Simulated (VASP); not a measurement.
# NbRu (P4/mmm) in VASP: single point with r2SCAN

Aim: the single point of NbRu with r2SCAN.

Program: VASP 6.6.1. These are calculated values, not measurements. Logs are shortened: lines on timing, memory, paths and dates and some standing lists are left out, and cuts for length are marked.

## Step 1: The cell of the first run

The structure is tetragonal, space group P4/mmm (No. 123). The conventional cell has a = 3.000 Å, b = 3.000 Å, c = 3.380 Å, α = 90.00°, β = 90.00°, γ = 90.00°. Within 3.6 Å of Nb (site symmetry 4/mmm) lie 8 Ru at 2.71 Å and 6 Nb at 3.00 to 3.38 Å. Ru (site symmetry 4/mmm) has 8 Nb at 2.71 Å and 6 Ru at 3.00 to 3.38 Å within 3.6 Å.

## Step 2: Single point, r2SCAN

The input, POSCAR:

```
NbRu
1.0
    3.0000000000      0.0000000000      0.0000000000
    0.0000000000      3.0000000000      0.0000000000
    0.0000000000      0.0000000000      3.3800000000
Nb Ru
1 1
Direct
    0.0000000000      0.0000000000      0.0000000000
    0.5000000000      0.5000000000      0.5000000000
```

The input, INCAR.step1:

```
PREC = Accurate
ENCUT = 520
ISMEAR = 0
SIGMA = 0.15
LREAL = F
LASPH = T
NELM = 60
NBANDS = 20
GGA = PE
ALGO = Normal
EDIFF = 1E-4
LWAVE = T
LCHARG = F
```

The input, INCAR.step2:

```
PREC = Accurate
ENCUT = 520
EDIFF = 1E-6
ISMEAR = 0
SIGMA = 0.15
LREAL = F
LASPH = T
NELM = 60
ALGO = Normal
ISIF = 2
LWAVE = F
LCHARG = F
METAGGA = R2SCAN
LMIXTAU = T
NBANDS = 20
ISTART = 1
```

The input, KPOINTS:

```
Automatic mesh
0
Gamma
  18 18 16
```

Potentials or basis: VASP PAW PBE potentials, release 64 (Nb_sv, Ru_pv).

Started as:

```bash
cat potpaw_PBE.64/Nb_sv/POTCAR potpaw_PBE.64/Ru_pv/POTCAR > POTCAR
cp INCAR.step1 INCAR
mpirun -np 1 vasp_std > vasp.out
cp INCAR.step2 INCAR
mpirun -np 1 vasp_std > vasp.out
```

OUTCAR:

```text
PREC = Accurate
   ENCUT = 520
   EDIFF = 1E-6
   ISMEAR = 0
   LREAL = F
   LASPH = T
   NELM = 60
   ISIF = 2
   METAGGA = R2SCAN
   ISTART = 1

 ion  position               nearest neighbor table
   1  0.000  0.000  0.000-   2 2.71   2 2.71   2 2.71   2 2.71   2 2.71   2 2.71   2 2.71   2 2.71

   2  0.500  0.500  0.500-   1 2.71   1 2.71   1 2.71   1 2.71   1 2.71   1 2.71   1 2.71   1 2.71

  LATTYP: Found a simple tetragonal cell.
 ALAT       =     3.0000000000
 C/A-ratio  =     1.1266666667

  Lattice vectors:

 A1 = (   3.0000000000,   0.0000000000,   0.0000000000)
 A2 = (   0.0000000000,   3.0000000000,   0.0000000000)
 A3 = (   0.0000000000,   0.0000000000,   3.3800000000)

Analysis of symmetry for initial positions (statically):
=====================================================================
 Subroutine PRICEL returns:
 Original cell was already a primitive cell.

 Routine SETGRP: Setting up the symmetry group for a
 simple tetragonal supercell.

 Subroutine GETGRP returns: Found 16 space group operations
 (whereof 16 operations were pure point group operations)
 out of a pool of 16 trial point group operations.

The static configuration has the point symmetry D_4h.

Analysis of symmetry for dynamics (positions and initial velocities):
=====================================================================
 Subroutine PRICEL returns:
 Original cell was already a primitive cell.

 Routine SETGRP: Setting up the symmetry group for a
 simple tetragonal supercell.

 Subroutine GETGRP returns: Found 16 space group operations
 (whereof 16 operations were pure point group operations)
 out of a pool of 16 trial point group operations.

The dynamic configuration has the point symmetry D_4h.

 Subroutine INISYM returns: Found 16 space group operations
 (whereof 16 operations are pure point group operations),
 and found     1 'primitive' translations

----------------------------------------------------------------------------------------

                                     Primitive cell

  volume of cell :      30.4200

  direct lattice vectors                    reciprocal lattice vectors
     3.000000000  0.000000000  0.000000000     0.333333333  0.000000000  0.000000000
[... 68 lines left out ...]
   k-points           NKPTS =    495   k-points in BZ     NKDIM =    495   number of bands    NBANDS=     20
   number of dos      NEDOS =    301   number of ions     NIONS =      2
   total plane-waves  NPLWV =  16128
   dimension x,y,z NGX =    24 NGY =   24 NGZ =   28
   dimension x,y,z NGXF=    48 NGYF=   48 NGZF=   56
   ions per type =               1   1
   NGX,Y,Z   is equivalent  to a cutoff of  13.30, 13.30, 13.77 a.u.
   NGXF,Y,Z  is equivalent  to a cutoff of  26.60, 26.60, 27.54 a.u.
 SYSTEM =  unknown system
   PREC   = accura    normal or accurate (medium, high low for compatibility)
   ISTART =      1    job   : 0-new  1-cont  2-samecut
   ICHARG =      0    charge: 1-file 2-atom 10-const
   ISPIN  =      1    spin polarized calculation?
   LNONCOLLINEAR =      F non collinear calculations
   LSORBIT =      F    spin-orbit coupling
   LASPH  =      T    aspherical Exc in radial PAW
   ENCUT  =  520.0 eV  38.22 Ry    6.18 a.u.   5.58  5.58  6.28*2*pi/ulx,y,z
   NELM   =     60;   NELMIN=  2; NELMDL=  0     # of ELM steps
   EDIFF  = 0.1E-05   stopping-criterion for ELM
   LREAL  =      F    real-space projection
[... 7 lines left out ...]
   TEBEG  =    0.0;   TEEND  =   0.0 temperature during run
   PSTRESS=    0.0 pullay stress
   NELECT =      27.0000    total number of electrons
   NUPDOWN=      -1.0000    fix difference up-down
   EMIN   =  10.00;   EMAX   =-10.00  energy-range for DOS
   EFERMI =   0.00;   METHOD = LEGACY
   ISMEAR =     0;   SIGMA  =   0.15  broadening in eV -4-tet -1-fermi 0-gaus
   EFERMI_NEDOS =   21; number of points for ismear=-14 and -15
   IALGO  =     38    algorithm
   IMIX   =      4    mixing-type and parameters
     AMIX     =   0.40;   BMIX     =  1.00
     AMIX_MAG =   1.60;   BMIX_MAG =  1.00
  volume/ion in A,a.u.               =      15.21       102.64
  Fermi-wavevector in a.u.,A,eV,Ry     =   1.573293  2.973093 33.677844  2.475252
  Thomas-Fermi vector in A             =   2.674599
   LORBIT       =      0    0 simple, 1 ext, 2 COOP (PROOUT), +10 PAW based schemes
   METAGGA = R2SCAN    functional components
   LHFCALC =     F    Hartree Fock is set to
   AEXX    =    0.0000 exact exchange contribution
   IVDW    =     0    specifies the selected vdW correction
   LEPSILON=     F    determine dielectric tensor
   LRPA    =     F    only Hartree local field effects (RPA)
 non-spin polarized calculation
 Gauss-broadening in eV      SIGMA  =   0.15
  energy-cutoff  :      520.00
  volume of cell :       30.42
 maximum number of plane-waves:       836
 NGX is ok and might be reduce to    24
   NGX = 11   NGY = 11   NGZ = 13

 number of electron      27.0000001 magnetization

 Free energy of the ion-electron system (eV)
  ---------------------------------------------------
  ext. energy  EPLUGINS =         0.00000000
  ---------------------------------------------------
  free energy    TOTEN  =       -50.71665351 eV

  energy without entropy =      -50.69224629  energy(sigma->0) =      -50.70444990

 E-fermi :  13.0276     XC(G=0): -14.6429

 val. band max:       13.0270705021   @ k =   0.5000   0.2222   0.3750
 cond. band min:      13.0286227892   @ k =   0.4444   0.4444   0.0625
 fundamental gap:      0.0015522871
 Fermi energy:        13.0275988005

 k-point     1 :       0.0000    0.0000    0.0000
  band No.  band energies     occupation
      1     -44.1955      2.00000
      2     -31.2930      2.00000
      3     -31.1903      2.00000
      4     -31.1903      2.00000
      5     -19.4184      2.00000
      6     -19.2166      2.00000
[... 541 lines left out ...]
     19      19.8047      0.00000
     20      21.8427      0.00000

 [... further k-points ...]
[... 5 lines left out ...]
  --------------------------------------------------------------------------------------
  -------------------------------------------------------------------------------------
  Total        2.0846252      2.0846252      1.6603920      0.0000000      0.0000000     -0.0000000
  in kB      109.7941907    109.7941907     87.4504415      0.0000000      0.0000000     -0.0000000
  external PRESSURE =     102.3462743 kB  Pullay stress =       0.0000000 kB

 VOLUME and BASIS-vectors are now :
 -----------------------------------------------------------------------------
  energy-cutoff  :      520.00
  volume of cell :       30.42
      direct lattice vectors                 reciprocal lattice vectors
     3.000000000  0.000000000  0.000000000     0.333333333  0.000000000  0.000000000
     0.000000000  3.000000000  0.000000000     0.000000000  0.333333333  0.000000000
     0.000000000  0.000000000  3.380000000     0.000000000  0.000000000  0.295857988

 POSITION                                       TOTAL-FORCE (eV/Angst)
 -----------------------------------------------------------------------------------
      0.00000      0.00000      0.00000         0.000000      0.000000      0.000000
      1.50000      1.50000      1.69000         0.000000      0.000000      0.000000
 -----------------------------------------------------------------------------------
    total drift:                                0.000000      0.000000     -0.000000

  FREE ENERGIE OF THE ION-ELECTRON SYSTEM (eV)
  ---------------------------------------------------
  free  energy   TOTEN  =       -50.7166535102 eV

  energy  without entropy=      -50.6922462930  energy(sigma->0) =      -50.70444990
```

OSZICAR.step1:

```text
N       E                     dE             d eps       ncg     rms          rms(c)
DAV:   1     0.296981425489E+03    0.29698E+03   -0.15894E+04 19808   0.143E+03
DAV:   2    -0.994211849293E+01   -0.30692E+03   -0.30001E+03 21600   0.506E+02
DAV:   3    -0.203936532579E+02   -0.10452E+02   -0.10082E+02 30372   0.870E+01
DAV:   4    -0.208539705899E+02   -0.46032E+00   -0.45713E+00 27400   0.140E+01
DAV:   5    -0.208693817733E+02   -0.15411E-01   -0.15405E-01 30196   0.238E+00    0.129E+01
DAV:   6    -0.199030964990E+02    0.96629E+00   -0.17147E+00 28828   0.133E+01    0.463E+00
DAV:   7    -0.198043992439E+02    0.98697E-01   -0.70625E-01 25768   0.733E+00    0.145E+00
DAV:   8    -0.197930915245E+02    0.11308E-01   -0.18556E-01 29752   0.279E+00    0.116E+00
DAV:   9    -0.197938838201E+02   -0.79230E-03   -0.40362E-02 25484   0.164E+00    0.112E-01
DAV:  10    -0.197935852643E+02    0.29856E-03   -0.18101E-03 32336   0.355E-01    0.432E-02
DAV:  11    -0.197935564789E+02    0.28785E-04   -0.89954E-05 16120   0.110E-01
   1 F= -.19793556E+02 E0= -.19780198E+02  d E =-.267172E-01
```

Run time: 26 min. Hardware: 1 thread of Oxide Virtual Turin-like, shared host; peak memory 0.36 GiB.

What came out:

- Free energy: -50.7167 eV
- Pressure: 10.2 GPa
- Band gap on the k mesh: zero (an odd number of electrons rules out a gap without spin polarisation)

Levels at points of the mesh, in eV from the Fermi level:
```csv
k point,band 11,band 12,band 13,band 14,band 15,band 16
"(0.00, 0.00, 0.00)",-2.53,-2.53,-1.47,0.31,1.87,4.00
"(0.50, 0.00, 0.00)",-2.74,-2.20,-2.04,-1.26,-1.00,0.32
"(0.50, 0.50, 0.00)",-4.96,0.64,1.43,2.11,2.11,3.01
"(0.00, 0.00, 0.50)",-2.80,-1.81,-1.81,-0.79,0.20,0.64
"(0.50, 0.00, 0.50)",-3.59,-0.90,0.84,0.87,1.05,1.24
"(0.50, 0.50, 0.50)",-3.43,-2.73,-2.73,-0.24,0.68,3.45
```

Caveat: the cell stands under pressure; the PAW data sets were made with another functional, which shifts forces and pressure a little.
